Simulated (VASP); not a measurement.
# GaSi15 (a cell with a defect) in VASP: further runs, part 2 of 2

VASP 6.6.1. Earlier steps stand in the parts before.

## (3) Single point, PBE, collinear spin

INCAR reads:

```
ALGO = Normal
EDIFF = 1E-6
ENCUT = 400
GGA = PE
GGA_COMPAT = F
ISIF = 2
ISMEAR = -1
ISPIN = 2
LASPH = T
LCHARG = F
LORBIT = 11
LREAL = Auto
LWAVE = F
MAGMOM = 0.01 0.02 0.03 0.03 0.03 0.03 0.02 0.02 0.04 0.07 0.03 0.03 0.03 0.02 0.04 0.03 0.04 0.02 0.03 0.02 0.03 0.07 0.04 0.03 0.02 0.03 0.01 0.03 0.03 0.02 0.1 0.1
NBANDS = 99
NELM = 200
NUPDOWN = 2.0
PREC = Accurate
SIGMA = 0.01
```

KPOINTS reads:

```
k-points
0
Gamma
  1 1 1
```

POSCAR reads:

```
GaSi15
1.0
   -5.4697269702      5.4697269702      5.4697269702
    5.4697269702     -5.4697269702      5.4697269702
    5.4697269702      5.4697269702     -5.4697269702
Si Ga
30 2
Direct
   -0.0027934892     -0.0043077705      0.2483553515
   -0.0022605703      0.2486556573     -0.0019657465
   -0.0035798811      0.4989199643      0.7501026728
   -0.0013652647      0.7502911067      0.5000230641
    0.2494986853     -0.0012473165     -0.0002390530
    0.2485796579      0.2473595768      0.7482459702
    0.2478270103      0.7482343655      0.2481029832
    0.5005334299      0.0017416821      0.7514750838
    0.4961124779      0.2394802012      0.4968516053
    0.4987617053      0.4983263268      0.2406227835
    0.5001038179      0.7500777649     -0.0000352358
    0.7494972946     -0.0012415758      0.4999209161
    0.7471654327      0.2468335467      0.2480641245
    0.7489207618      0.4989430866     -0.0018805923
    0.7550663211      0.7575592890      0.7561561247
   -0.0020052146     -0.0012154413      0.4990409326
   -0.0073563805      0.2399653490      0.2427008656
   -0.0013785090      0.4985725857      0.0008064343
    0.0004951485      0.7506788075      0.7507361451
    0.2468805462     -0.0043311056      0.2474128596
    0.2474070354      0.2473534669     -0.0012202487
    0.2486551143      0.4991178878      0.7582503806
    0.2514093240      0.7579688024      0.5019375901
    0.4979811244     -0.0012498010     -0.0008051539
    0.4998293411      0.2492766097      0.7507333154
    0.4990974923      0.7501499640      0.2505650760
    0.7501828841      0.0017391960      0.7505163864
    0.7488449914      0.2471091952      0.4986790637
    0.7509532410      0.4984934295      0.2487171239
    0.7497701937      0.7487947883      0.0007498549
    0.2373332282      0.4980892946      0.4952552848
    0.5102076889      0.4994342931      0.5037126610
```

Potentials or basis: VASP PAW PBE potentials, release 64 (Si, Ga_d).

On the command line:

```sh
$ cat potpaw_PBE.64/Si/POTCAR potpaw_PBE.64/Ga_d/POTCAR > POTCAR
$ mpirun -np 1 vasp_gam > vasp.out
```

OUTCAR:

```text
EDIFF = 1E-6
   ENCUT = 400
   GGA = PE
   ISIF = 2
   ISMEAR = -1
   ISPIN = 2
   LASPH = T
   LORBIT = 11
   LREAL = Auto
   NELM = 200
   NUPDOWN = 2.0
   PREC = Accurate

 ion  position               nearest neighbor table
   1  0.997  0.996  0.248-  30 2.34  17 2.35  16 2.36  20 2.37
   2  0.998  0.249  0.998-  27 2.34  18 2.36  17 2.36  21 2.37
   3  0.996  0.499  0.750-  22 2.36  18 2.37  19 2.37  28 2.37
   4  0.999  0.750  0.500-  16 2.36  23 2.37  19 2.37  29 2.37
   5  0.249  0.999  1.000-  24 2.36  19 2.36  20 2.36  21 2.36
   6  0.249  0.247  0.748-  22 2.35  16 2.36  25 2.37  21 2.38
[... 24 lines left out ...]
  31  0.237  0.498  0.495-  17 2.39  23 2.40  22 2.45  32 2.56
  32  0.510  0.499  0.504-  15 2.39   9 2.40  10 2.45  31 2.56

  LATTYP: Found a body centered cubic cell.
 ALAT       =    10.9394539404

  Lattice vectors:

 A1 = (  -5.4697269702,   5.4697269702,   5.4697269702)
 A2 = (   5.4697269702,  -5.4697269702,   5.4697269702)
 A3 = (   5.4697269702,   5.4697269702,  -5.4697269702)

Analysis of symmetry for initial positions (statically):
=====================================================================
 Subroutine PRICEL returns:
 Original cell was already a primitive cell.

 Routine SETGRP: Setting up the symmetry group for a
 body centered cubic supercell.

 Subroutine GETGRP returns: Found  1 space group operations
 (whereof  1 operations were pure point group operations)
 out of a pool of 48 trial point group operations.

The static configuration has the point symmetry C_1 .

Analysis of symmetry for dynamics (positions and initial velocities):
=====================================================================
 Subroutine PRICEL returns:
 Original cell was already a primitive cell.

[... 218 lines left out ...]
      3      -8.6332      1.00000
      4      -8.5873      1.00000
      5      -8.5779      1.00000
      6      -8.5459      1.00000
[... 77 lines left out ...]
     84       7.9453      0.00000
     85       7.9565      0.00000
 Fermi energy:         5.9161679391

 spin component 2

 k-point     1 :       0.0000    0.0000    0.0000
  band No.  band energies     occupation
      1      -8.6992      1.00000
      2      -8.6092      1.00000
      3      -8.5960      1.00000
      4      -8.5612      1.00000
      5      -8.5598      1.00000
      6      -8.5236      1.00000
[... 77 lines left out ...]
     84       7.9823      0.00000
     85       7.9864      0.00000
 [bands above 85 left out]

------------------------ aborting loop because EDIFF is reached ----------------------------------------

  FORCE on cell =-STRESS in cart. coord.  units (eV):
  Direction    XX          YY          ZZ          XY          YZ          ZX
  --------------------------------------------------------------------------------------
  -------------------------------------------------------------------------------------
  Total        8.7918738      5.6000470      8.3542934      0.5381140      0.2275927      3.5741521
  in kB       21.5196444     13.7070918     20.4485902      1.3171278      0.5570729      8.7483607
  external PRESSURE =      18.5584421 kB  Pullay stress =       0.0000000 kB

 VOLUME and BASIS-vectors are now :
 -----------------------------------------------------------------------------
  energy-cutoff  :      400.00
  volume of cell :      654.57
      direct lattice vectors                 reciprocal lattice vectors
    -5.469726970  5.469726970  5.469726970     0.000000000  0.091412241  0.091412241
     5.469726970 -5.469726970  5.469726970     0.091412241  0.000000000  0.091412241
     5.469726970  5.469726970 -5.469726970     0.091412241  0.091412241  0.000000000

 POSITION                                       TOTAL-FORCE (eV/Angst)
 -----------------------------------------------------------------------------------
      1.35015      1.36672      9.54218        -0.066040     -0.061345      0.037827
      1.36169      9.55626      1.35847        -0.045494     -0.032137      0.070593
      1.38167      6.82405      4.07625        -0.042901     -0.101947      0.015230
      1.37662      4.09336      6.83116        -0.055892     -0.080183     -0.018922
      9.56663      1.37020      1.35917        -0.018677     -0.060407      0.065262
      4.08603      4.09937     -1.38005         0.019580     -0.069058      0.028571
[... 24 lines left out ...]
      4.13518      1.28265      1.31365        -0.069307      0.162671      0.087594
      2.69624      2.81410      2.76730         0.069653     -0.161682     -0.085797
 -----------------------------------------------------------------------------------
    total drift:                                0.004067      0.002610     -0.006181

  FREE ENERGIE OF THE ION-ELECTRON SYSTEM (eV)
  ---------------------------------------------------
  free  energy   TOTEN  =      -162.9868875212 eV

  energy  without entropy=     -162.9866344704  energy(sigma->0) =     -162.98676100

 total charge

# of ion       s       p       d       tot
------------------------------------------
    1        0.737   0.956   0.000   1.693
    2        0.738   0.953   0.000   1.690
    3        0.740   0.939   0.000   1.679
    4        0.739   0.942   0.000   1.681
    5        0.739   0.952   0.000   1.690
    6        0.739   0.943   0.000   1.683
[... 24 lines left out ...]
   31        0.906   0.887   9.956  11.749
   32        0.906   0.887   9.956  11.749
--------------------------------------------------
tot         24.009  30.207  19.911  74.127

 magnetization (x)

# of ion       s       p       d       tot
------------------------------------------
    1       -0.000   0.010   0.000   0.010
    2       -0.000   0.012   0.000   0.012
    3        0.001   0.023   0.000   0.024
    4        0.001   0.022   0.000   0.023
    5        0.000   0.019   0.000   0.020
    6        0.000   0.019   0.000   0.020
[... 24 lines left out ...]
   31        0.004   0.142   0.010   0.156
   32        0.004   0.142   0.010   0.156
--------------------------------------------------
tot          0.026   0.928   0.019   0.973
```

OSZICAR:

```text
N       E                     dE             d eps       ncg     rms          rms(c)
DAV:   1     0.101222018254E+04    0.10122E+04   -0.50443E+04   396   0.126E+03
DAV:   2     0.121816388123E+02   -0.10000E+04   -0.93050E+03   484   0.282E+02
DAV:   3    -0.153287931464E+03   -0.16547E+03   -0.15159E+03   496   0.115E+02
DAV:   4    -0.165315198597E+03   -0.12027E+02   -0.11690E+02   496   0.300E+01
DAV:   5    -0.165832115153E+03   -0.51692E+00   -0.51033E+00   552   0.675E+00    0.190E+01
DAV:   6    -0.163860457407E+03    0.19717E+01   -0.17648E+00   496   0.398E+00    0.116E+01
DAV:   7    -0.162944927044E+03    0.91553E+00   -0.25039E+00   456   0.358E+00    0.139E+00
DAV:   8    -0.162973820430E+03   -0.28893E-01   -0.16236E-01   504   0.146E+00    0.694E-01
DAV:   9    -0.162979859720E+03   -0.60393E-02   -0.18948E-02   488   0.403E-01    0.386E-01
DAV:  10    -0.162984491796E+03   -0.46321E-02   -0.54819E-03   448   0.245E-01    0.214E-01
DAV:  11    -0.162986087489E+03   -0.15957E-02   -0.93949E-04   472   0.134E-01    0.111E-01
DAV:  12    -0.162986791016E+03   -0.70353E-03   -0.68046E-04   408   0.971E-02    0.416E-02
DAV:  13    -0.162986874488E+03   -0.83472E-04   -0.10349E-04   488   0.436E-02    0.150E-02
DAV:  14    -0.162986884544E+03   -0.10056E-04   -0.14720E-05   448   0.119E-02    0.630E-03
DAV:  15    -0.162986886769E+03   -0.22244E-05   -0.24441E-06   368   0.534E-03    0.265E-03
DAV:  16    -0.162986887521E+03   -0.75255E-06   -0.86721E-07   232   0.347E-03
   1 F= -.16298689E+03 E0= -.16298676E+03  d E =-.253051E-03  mag=     2.0000
```

stdout:

```text
POSCAR found type information on POSCAR SiGa
 POSCAR found :  2 types and      32 ions
 scaLAPACK will be used
 LDA part: xc-table for (Slater+PW92), standard interpolation
 POSCAR, INCAR and KPOINTS ok, starting setup
 FFT: planning ... GRIDC
 FFT: planning ... GRID_SOFT
 FFT: planning ... GRID
 WAVECAR not read
 entering main loop
```

Run time: 3.3 min. Hardware: 1 thread of Intel Xeon 8481C, shared host; peak memory 0.72 GiB.

Results:

| Quantity | Value |
| --- | --- |
| Free energy | -162.9869 eV |
| Pressure | 1.9 GPa |
| Largest force | 0.197 eV/Å |
| Net moment | 2.00 μB per cell |
| Site moments | Si +0.01, +0.02, +0.03, +0.06 (each value once); Ga +0.16 μB |
| Valence electrons inside the program's atomic spheres | Si 1.69, 1.68, 1.70 (each value once); Ga 11.75 |

Forces on the atoms (eV/Å):
```
Si  -0.066 -0.061  0.038
Si  -0.045 -0.032  0.071
Si  -0.043 -0.102  0.015
Si  -0.056 -0.080 -0.019
Si  -0.019 -0.060  0.065
Si   0.020 -0.069  0.029
Si  -0.075 -0.032  0.023
Si  -0.047 -0.086  0.049
Si   0.065 -0.137  0.107
Si   0.103  0.042 -0.112
Si  -0.044 -0.068 -0.043
Si  -0.094 -0.059 -0.013
Si  -0.001 -0.076  0.033
Si  -0.074 -0.134  0.046
Si  -0.123 -0.128 -0.071
Si   0.088  0.062  0.010
Si   0.123  0.124  0.068
Si   0.072  0.132 -0.046
Si   0.001  0.078 -0.033
Si   0.052  0.085 -0.047
Si   0.047  0.066  0.044
Si  -0.102 -0.041  0.112
Si  -0.066  0.134 -0.105
Si   0.014  0.062 -0.065
Si   0.073  0.036 -0.027
Si  -0.016  0.067 -0.033
Si   0.067  0.065 -0.036
Si   0.061  0.078  0.022
Si   0.042  0.104 -0.014
Si   0.043  0.030 -0.070
Ga  -0.069  0.163  0.088
Ga   0.070 -0.162 -0.086
```

Stress tensor (GPa, compression positive):
```
2.15 0.13 0.87
0.13 1.37 0.06
0.87 0.06 2.04
```

Caveat: the k points lie up to 0.81 Å⁻¹ apart, too coarse for converged energies, forces and pressures; the total moment is fixed, so each spin has its own Fermi level and the state may be an excited one.

## (4) Single point, PBE

INCAR reads:

```
SYSTEM = GaSi15
PREC = Accurate
ENCUT = 400
EDIFF = 1E-6
ISMEAR = -1
SIGMA = 0.01
LREAL = Auto
LASPH = .TRUE.
NELM = 120
ALGO = Normal
ISIF = 2
LWAVE = .FALSE.
LCHARG = .FALSE.
GGA = PE
NBANDS = 95
GGA_COMPAT = .FALSE.
```

KPOINTS reads:

```
regular mesh
0
G
  1 1 1
  0 0 0
```

POSCAR reads:

```
GaSi15
1.0
   -5.4697269702      5.4697269702      5.4697269702
    5.4697269702     -5.4697269702      5.4697269702
    5.4697269702      5.4697269702     -5.4697269702
Si Ga
30 2
Direct
   -0.0017200689     -0.0039056497      0.2493984899
   -0.0016459736      0.2490148710     -0.0033353863
   -0.0013650401      0.4994490732      0.7514090362
   -0.0013572190      0.7509568413      0.4998874044
    0.2503639985      0.0003117553      0.0007807904
    0.2488419132      0.2467361454      0.7504130187
    0.2487992500      0.7498869021      0.2471566586
    0.5015998678      0.0027430113      0.7527320722
    0.4949163820      0.2388417127      0.4998216338
    0.4948981021      0.4993408685      0.2393831208
    0.5016321354      0.7523086794      0.0033046956
    0.7495173791     -0.0015177512      0.4999148790
    0.7471780968      0.2479357500      0.2483567908
    0.7494183727      0.4993873932     -0.0011196369
    0.7553550790      0.7600221144      0.7604554505
   -0.0007491640      0.0003818793      0.4999177380
   -0.0066443885      0.2389021973      0.2394074035
   -0.0007830038      0.4994623957      0.0008601167
    0.0014442377      0.7509591617      0.7514052266
    0.2470549760     -0.0039205855      0.2470464632
    0.2470586313      0.2465695053     -0.0034459186
    0.2538408118      0.4995524512      0.7605375443
    0.2537771125      0.7599368607      0.4999479903
    0.4982768353     -0.0014869453     -0.0010241231
    0.4998613632      0.2489124529      0.7526476274
    0.4999029027      0.7521765412      0.2494724579
    0.7503915814      0.0028119840      0.7504048587
    0.7500712269      0.2478891007      0.4998384371
    0.7500308694      0.4994543873      0.2483629498
    0.7503593612      0.7498676655      0.0032241021
    0.2141019474      0.4994437128      0.4999931051
    0.5347362199      0.4994170434      0.4999555465
```

On the command line:

```sh
$ cat potpaw_PBE.64/Si/POTCAR potpaw_PBE.64/Ga_d/POTCAR > POTCAR
$ mpirun -np 1 vasp_gam > vasp.out
```

It took 2.5 min on 1 thread of Intel Xeon 8481C, shared host; peak memory 0.53 GiB.

Results (log left out):

```
Free energy   : -163.2332 eV
Pressure      : 2.2 GPa
Largest force : 0.215 eV/Å
```

Forces on the atoms (eV/Å):
```
Si   0.050 -0.040 -0.034
Si   0.048 -0.036 -0.043
Si   0.035 -0.199 -0.035
Si   0.037 -0.033 -0.200
Si   0.154 -0.013 -0.016
Si   0.040 -0.052 -0.039
Si   0.043 -0.037 -0.047
Si   0.034 -0.044 -0.052
Si   0.125 -0.120  0.061
Si   0.124  0.061 -0.123
Si   0.034 -0.049 -0.042
Si   0.015 -0.018 -0.153
Si   0.200 -0.034 -0.032
Si   0.013 -0.148 -0.017
Si  -0.061 -0.121 -0.124
Si  -0.011  0.014  0.154
Si   0.065  0.121  0.121
Si  -0.016  0.151  0.015
Si  -0.204  0.036  0.035
Si  -0.035  0.044  0.051
Si  -0.033  0.052  0.044
Si  -0.123 -0.064  0.122
Si  -0.123  0.124 -0.062
Si  -0.151  0.017  0.016
Si  -0.044  0.034  0.052
Si  -0.042  0.050  0.035
Si  -0.049  0.045  0.035
Si  -0.033  0.036  0.197
Si  -0.039  0.199  0.036
Si  -0.049  0.028  0.046
Ga  -0.125  0.122  0.125
Ga   0.123 -0.126 -0.123
```

Stress tensor (GPa, compression positive):
```
 2.16  0.84  0.84
 0.84  2.16 -0.84
 0.84 -0.84  2.16
```

Levels at points of the mesh, in eV from the Fermi level:
```tsv
k point	band 70	band 71	band 72	band 73	band 74	band 75	band 76	band 77
(0.00, 0.00, 0.00)	-1.37	-0.92	-0.23	-0.23	0.23	0.27	0.40	0.40
```

Caveat: the k points lie up to 0.81 Å⁻¹ apart, too coarse for converged energies, forces and pressures.

## (5) The runs side by side

```tsv
spin	fixed moment (μB)	cell	k mesh	smearing	pressure (GPa)	largest force (eV/Å)
off	-	as given, atomic positions A	1 × 1 × 1, shifted	gaussian 0.01 eV	1.7	0.01
collinear	2.0	as given, atomic positions B	1 × 1 × 1	fermi-dirac 0.01 eV	1.9	0.20
off	-	as given, atomic positions A	1 × 1 × 1	fermi-dirac 0.01 eV	2.2	0.22
```

Alike in all rows: task single point; level PBE; potentials or basis VASP PAW PBE potentials, release 64 (Si, Ga_d); cutoff (eV) 400.

Caveats: all runs use coarse meshes; the total moment is fixed, so each spin has its own Fermi level and the state may be an excited one (at least some runs).

Absolute energies hang on the potentials; compare differences alone.
